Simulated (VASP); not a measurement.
# Cs2RbInF6 (I-42m) in VASP: notebook

Runs on Cs2RbInF6. Level: PBEsol. Tasks: single point.

Program: VASP 6.6.1. These are calculated values, not measurements. Logs are shortened: lines on timing, memory, paths and dates and some standing lists are left out, and cuts for length are marked.

**1. The cell of the first run**

Symmetry: I-42m, No. 121, tetragonal system. Conventional cell: a = 6.672 Å, b = 6.672 Å, c = 9.435 Å, α = 90.00°, β = 90.00°, γ = 90.00°. Within 4.3 Å of Cs (site symmetry -4) lie 12 F at 3.24 to 3.45 Å and 4 In at 4.09 Å and 4 Rb at 4.09 Å. Within 3.5 Å of Rb (site symmetry -42m) lie 6 F at 2.63 to 2.64 Å. In (site symmetry -42m) has 6 F at 2.08 to 2.09 Å within 2.8 Å. Within 2.8 Å of F (site symmetry m) lie 1 In at 2.09 Å and 1 Rb at 2.64 Å. F (site symmetry 2mm) has 1 In at 2.08 Å and 1 Rb at 2.63 Å within 2.8 Å.

**2. Single point, PBEsol (mode 13 (91.2 1/cm) frozen in, largest displacement -0.150 Å)**

File INCAR:

```
PREC     = Accurate       # precision mode
ENCUT    = 520            # plane-wave cutoff, eV
EDIFF    = 1E-6           # SCF threshold, eV
ISMEAR   = 0              # smearing method
SIGMA    = 0.05           # smearing width, eV
LREAL    = F              # projectors in reciprocal space
LASPH    = T              # aspherical terms in the spheres
NELM     = 100            # most SCF steps
ALGO     = Normal         # electronic algorithm
ISIF     = 2              # what is computed and relaxed
LWAVE    = F              # write WAVECAR
LCHARG   = F              # write CHGCAR
GGA      = PS             # functional
NBANDS   = 52             # bands
```

File KPOINTS:

```
regular mesh
0
Gamma
  4 4 4
```

File POSCAR:

```
Cs2RbInF6
1.0
    0.0000000000      4.7177140811      4.7177140811
    4.7177140811      0.0000000000      4.7177140811
    4.7177140811      4.7177140811      0.0000000000
Cs Rb In F
2 1 1 6
Direct
    0.7500000000      0.7500000000      0.7500000000
    0.2500000000      0.2500000000      0.2500000000
    0.5000000000      0.5000000000      0.5000000000
    0.0000000000      0.0000000000      0.0000000000
    0.7951481547      0.2366469049      0.2048518453
    0.2207493751      0.2207493751      0.7792506249
    0.2366469049      0.7951481547      0.7633530951
    0.2048518453      0.7633530951      0.2366469049
    0.7633530951      0.2048518453      0.7951481547
    0.7792506249      0.7792506249      0.2207493751
```

Potentials or basis: VASP PAW PBE potentials, release 64 (Cs_sv, Rb_sv, In_d, F).

Started as:

```console
> cat potpaw_PBE.64/Cs_sv/POTCAR potpaw_PBE.64/Rb_sv/POTCAR potpaw_PBE.64/In_d/POTCAR potpaw_PBE.64/F/POTCAR > POTCAR
> mpirun -np 1 vasp_std > vasp.out
```

OUTCAR:

```text
PREC = Accurate
   ENCUT = 520
   EDIFF = 1E-6
   ISMEAR = 0
   LREAL = F
   LASPH = T
   NELM = 100
   ISIF = 2
   GGA = PS

 ion  position               nearest neighbor table
   1  0.750  0.750  0.750-   3 4.09   3 4.09   3 4.09   3 4.09
   2  0.250  0.250  0.250-   3 4.09   3 4.09   3 4.09   3 4.09
   3  0.500  0.500  0.500-   6 2.63  10 2.63   7 2.64   8 2.64   9 2.64   5 2.64   1 4.09   2 4.09
                             2 4.09   2 4.09   2 4.09   1 4.09   1 4.09   1 4.09   4 4.72   4 4.72
   4  0.000  0.000  0.000-   6 2.08  10 2.08   7 2.09   8 2.09   9 2.09   5 2.09   3 4.72   3 4.72
                             3 4.72   3 4.72   3 4.72   3 4.72
   5  0.795  0.237  0.205-   4 2.09   3 2.64
   6  0.221  0.221  0.779-   4 2.08   3 2.63
   7  0.237  0.795  0.763-   4 2.09   3 2.64
   8  0.205  0.763  0.237-   4 2.09   3 2.64
   9  0.763  0.205  0.795-   4 2.09   3 2.64
  10  0.779  0.779  0.221-   4 2.08   3 2.63

  LATTYP: Found a face centered cubic cell.
 ALAT       =     9.4354281622

  Lattice vectors:

 A1 = (   0.0000000000,   4.7177140811,   4.7177140811)
 A2 = (   4.7177140811,   0.0000000000,   4.7177140811)
 A3 = (   4.7177140811,   4.7177140811,   0.0000000000)

Analysis of symmetry for initial positions (statically):
=====================================================================
 Subroutine PRICEL returns:
 Original cell was already a primitive cell.

 Routine SETGRP: Setting up the symmetry group for a
 face centered cubic supercell.

 Subroutine GETGRP returns: Found  8 space group operations
 (whereof  8 operations were pure point group operations)
 out of a pool of 48 trial point group operations.

The static configuration has the point symmetry D_2d.

Analysis of symmetry for dynamics (positions and initial velocities):
=====================================================================
 Subroutine PRICEL returns:
 Original cell was already a primitive cell.

 Routine SETGRP: Setting up the symmetry group for a
 face centered cubic supercell.

 Subroutine GETGRP returns: Found  8 space group operations
 (whereof  8 operations were pure point group operations)
 out of a pool of 48 trial point group operations.

The dynamic configuration has the point symmetry D_2d.

 Subroutine INISYM returns: Found  8 space group operations
 (whereof  8 operations are pure point group operations),
 and found     1 'primitive' translations

----------------------------------------------------------------------------------------

                                     Primitive cell

  volume of cell :     210.0027

  direct lattice vectors                    reciprocal lattice vectors
     0.000000000  4.717714081  4.717714081    -0.105983532  0.105983532  0.105983532
     4.717714081  0.000000000  4.717714081     0.105983532 -0.105983532  0.105983532
     4.717714081  4.717714081  0.000000000     0.105983532  0.105983532 -0.105983532

  length of vectors
     6.671855237  6.671855237  6.671855237     0.183568862  0.183568862  0.183568862

  position of ions in fractional coordinates (direct lattice)
     0.750000000  0.750000000  0.750000000
     0.250000000  0.250000000  0.250000000
     0.500000000  0.500000000  0.500000000
     0.000000000  0.000000000  0.000000000
     0.795148155  0.236646905  0.204851845
     0.220749375  0.220749375  0.779250625
     0.236646905  0.795148155  0.763353095
     0.204851845  0.763353095  0.236646905
     0.763353095  0.204851845  0.795148155
     0.779250625  0.779250625  0.220749375

  ion indices of the primitive-cell ions
   primitive index   ion index
                 1           1
                 2           2
                 3           3
                 4           4
                 5           5
                 6           6
                 7           7
                 8           8
                 9           9
                10          10

----------------------------------------------------------------------------------------

 KPOINTS: regular mesh

Automatic generation of k-mesh.
 Grid dimensions read from file:
 generate k-points for:    4    4    4

 Generating k-lattice:

  Cartesian coordinates                     Fractional coordinates (reciprocal lattice)
    -0.026495883  0.026495883  0.026495883     0.250000000  0.000000000  0.000000000
     0.026495883 -0.026495883  0.026495883     0.000000000  0.250000000  0.000000000
     0.026495883  0.026495883 -0.026495883     0.000000000  0.000000000  0.250000000

  Length of vectors
     0.045892215  0.045892215  0.045892215

  Shift w.r.t. Gamma in fractional coordinates (k-lattice)
     0.000000000  0.000000000  0.000000000

 Subroutine IBZKPT returns following result:
 ===========================================

 Found     13 irreducible k-points:

 Following reciprocal coordinates:
            Coordinates               Weight
  0.000000  0.000000  0.000000      1.000000
  0.250000  0.000000  0.000000      8.000000
  0.500000  0.000000  0.000000      4.000000
  0.250000  0.250000  0.000000      2.000000
  0.000000  0.250000  0.250000      4.000000
  0.500000  0.250000  0.000000      8.000000
  0.000000  0.500000  0.250000     16.000000
 -0.250000  0.250000  0.000000      4.000000
  0.000000 -0.250000  0.250000      8.000000
  0.500000  0.500000  0.000000      1.000000
  0.000000  0.500000  0.500000      2.000000
 -0.250000  0.500000  0.250000      4.000000
  0.250000 -0.250000  0.500000      2.000000
   k-points           NKPTS =     13   k-points in BZ     NKDIM =     13   number of bands    NBANDS=     52
   number of dos      NEDOS =    301   number of ions     NIONS =     10
   total plane-waves  NPLWV = 125000
   dimension x,y,z NGX =    50 NGY =   50 NGZ =   50
   dimension x,y,z NGXF=   100 NGYF=  100 NGZF=  100
   ions per type =               2   1   1   6
   NGX,Y,Z   is equivalent  to a cutoff of  12.46, 12.46, 12.46 a.u.
   NGXF,Y,Z  is equivalent  to a cutoff of  24.92, 24.92, 24.92 a.u.
 SYSTEM =  unknown system
   PREC   = accura    normal or accurate (medium, high low for compatibility)
   ISTART =      0    job   : 0-new  1-cont  2-samecut
   ICHARG =      2    charge: 1-file 2-atom 10-const
   ISPIN  =      1    spin polarized calculation?
   LNONCOLLINEAR =      F non collinear calculations
   LSORBIT =      F    spin-orbit coupling
   LASPH  =      T    aspherical Exc in radial PAW
   ENCUT  =  520.0 eV  38.22 Ry    6.18 a.u.  12.41 12.41 12.41*2*pi/ulx,y,z
   NELM   =    100;   NELMIN=  2; NELMDL= -5     # of ELM steps
   EDIFF  = 0.1E-05   stopping-criterion for ELM
   LREAL  =      F    real-space projection
   EDIFFG = 0.1E-04   stopping-criterion for IOM
   NSW    =      0    number of steps for IOM
   IBRION =     -1    ionic relax: 0-MD 1-quasi-New 2-CG
   NFREE  =      0    steps in history (QN), initial steepest desc. (CG)
   ISIF   =      2    stress and relaxation
   ISYM   =      2    0-nonsym 1-usesym 2-fastsym
   POTIM  = 0.5000    time-step for ionic-motion
   TEBEG  =    0.0;   TEEND  =   0.0 temperature during run
   PSTRESS=    0.0 pullay stress
   NELECT =      82.0000    total number of electrons
   NUPDOWN=      -1.0000    fix difference up-down
   EMIN   =  10.00;   EMAX   =-10.00  energy-range for DOS
   EFERMI =   0.00;   METHOD = LEGACY
   ISMEAR =     0;   SIGMA  =   0.05  broadening in eV -4-tet -1-fermi 0-gaus
   EFERMI_NEDOS =   21; number of points for ismear=-14 and -15
   IALGO  =     38    algorithm
   IMIX   =      4    mixing-type and parameters
     AMIX     =   0.40;   BMIX     =  1.00
     AMIX_MAG =   1.60;   BMIX_MAG =  1.00
  volume/ion in A,a.u.               =      21.00       141.72
  Fermi-wavevector in a.u.,A,eV,Ry     =   1.196569  2.261188 19.480521  1.431778
  Thomas-Fermi vector in A             =   2.332506
   LORBIT       =      0    0 simple, 1 ext, 2 COOP (PROOUT), +10 PAW based schemes
   GGA     = PS    functional components
   LHFCALC =     F    Hartree Fock is set to
   AEXX    =    0.0000 exact exchange contribution
   IVDW    =     0    specifies the selected vdW correction
   LEPSILON=     F    determine dielectric tensor
   LRPA    =     F    only Hartree local field effects (RPA)
 non-spin polarized calculation
 Gauss-broadening in eV      SIGMA  =   0.05
  energy-cutoff  :      520.00
  volume of cell :      210.00
 maximum number of plane-waves:      5680
 NGX is ok and might be reduce to    50
   NGX = 25   NGY = 25   NGZ = 25

 number of electron      82.0000001 magnetization

 Free energy of the ion-electron system (eV)
  ---------------------------------------------------
  ext. energy  EPLUGINS =         0.00000000
  ---------------------------------------------------
  free energy    TOTEN  =       -44.95703454 eV

  energy without entropy =      -44.95703454  energy(sigma->0) =      -44.95703454

 E-fermi :  -1.4613     XC(G=0):  -8.8458

 val. band max:       -1.7845840170   @ k =   0.5000   0.0000   0.0000
 cond. band min:       3.6186548995   @ k =   0.0000   0.0000   0.0000
 fundamental gap:      5.4032389166
 Fermi energy:        -1.4613412193

 k-point     1 :       0.0000    0.0000    0.0000
  band No.  band energies     occupation
      1     -23.9247      2.00000
      2     -21.3582      2.00000
      3     -21.1469      2.00000
      4     -21.1172      2.00000
      5     -21.0864      2.00000
      6     -21.0864      2.00000
[... 44 lines left out ...]
     51       7.8882      0.00000
     52       9.8315      0.00000

 k-point     2 :       0.2500    0.0000    0.0000
  band No.  band energies     occupation
      1     -23.9227      2.00000
      2     -21.3750      2.00000
      3     -21.1534      2.00000
      4     -21.1258      2.00000
      5     -21.0791      2.00000
      6     -21.0707      2.00000
[... 44 lines left out ...]
     51       8.1290      0.00000
     52       8.7575      0.00000
[... 548 lines left out ...]
     51       8.1713      0.00000
     52       8.4341      0.00000

 k-point    13 :       0.2500   -0.2500    0.5000
  band No.  band energies     occupation
      1     -23.9204      2.00000
      2     -21.3709      2.00000
      3     -21.1264      2.00000
      4     -21.1259      2.00000
      5     -21.0983      2.00000
      6     -21.0983      2.00000
[... 44 lines left out ...]
     51       8.1363      0.00000
     52       8.3941      0.00000

------------------------ aborting loop because EDIFF is reached ----------------------------------------

  FORCE on cell =-STRESS in cart. coord.  units (eV):
  Direction    XX          YY          ZZ          XY          YZ          ZX
  --------------------------------------------------------------------------------------
  -------------------------------------------------------------------------------------
  Total       -0.0963259     -0.0963259      0.1733150      0.0000000      0.0000000      0.0000000
  in kB       -0.7349008     -0.7349008      1.3222749      0.0000000      0.0000000      0.0000000
  external PRESSURE =      -0.0491756 kB  Pullay stress =       0.0000000 kB

 VOLUME and BASIS-vectors are now :
 -----------------------------------------------------------------------------
  energy-cutoff  :      520.00
  volume of cell :      210.00
      direct lattice vectors                 reciprocal lattice vectors
     0.000000000  4.717714081  4.717714081    -0.105983532  0.105983532  0.105983532
     4.717714081  0.000000000  4.717714081     0.105983532 -0.105983532  0.105983532
     4.717714081  4.717714081  0.000000000     0.105983532  0.105983532 -0.105983532

 POSITION                                       TOTAL-FORCE (eV/Angst)
 -----------------------------------------------------------------------------------
      7.07657      7.07657      7.07657         0.000000     -0.000000     -0.000000
      2.35886      2.35886      2.35886         0.000000     -0.000000     -0.000000
      4.71771      4.71771      4.71771         0.000000     -0.000000     -0.000000
      0.00000      0.00000      0.00000         0.000000     -0.000000     -0.000000
      2.08286      4.71771      4.86771         0.013792     -0.000000     -0.093136
      4.71771      4.71771      2.08286         0.000000     -0.000000      0.054545
      7.35256      4.71771      4.86771        -0.013792     -0.000000     -0.093136
      4.71771      2.08286      4.56771         0.000000      0.013792      0.093136
      4.71771      7.35256      4.56771         0.000000     -0.013792      0.093136
      4.71771      4.71771      7.35256         0.000000     -0.000000     -0.054545
 -----------------------------------------------------------------------------------
    total drift:                                0.000004     -0.000004      0.000000

  FREE ENERGIE OF THE ION-ELECTRON SYSTEM (eV)
  ---------------------------------------------------
  free  energy   TOTEN  =       -44.9570345434 eV

  energy  without entropy=      -44.9570345434  energy(sigma->0) =      -44.95703454
```

Run time: 4.7 min. Hardware: 1 thread of Oxide Virtual Turin-like, shared host; peak memory 0.39 GiB.

Results:

* Free energy: -44.9570 eV
* Pressure: 0.0 GPa
* Largest force: 0.094 eV/Å
* Band gap on the k mesh: 5.40 eV, indirect (least direct gap 5.55 eV)

Forces on the atoms (eV/Å):
```
Cs   0.000  0.000  0.000
Cs   0.000  0.000  0.000
Rb   0.000  0.000  0.000
In   0.000  0.000  0.000
F    0.014  0.000 -0.093
F    0.000  0.000  0.055
F   -0.014  0.000 -0.093
F    0.000  0.014  0.093
F    0.000 -0.014  0.093
F    0.000  0.000 -0.055
```

Caveat: the cell differs from its parent crystal (mode 13 (91.2 1/cm) frozen in, largest displacement -0.150 Å); the PAW data sets were made with another functional, which shifts forces and pressure a little; spin-orbit coupling is left out, which moves the levels of the heavy elements. A k mesh can miss the band edges.

(Continued in part 2 of 2.)
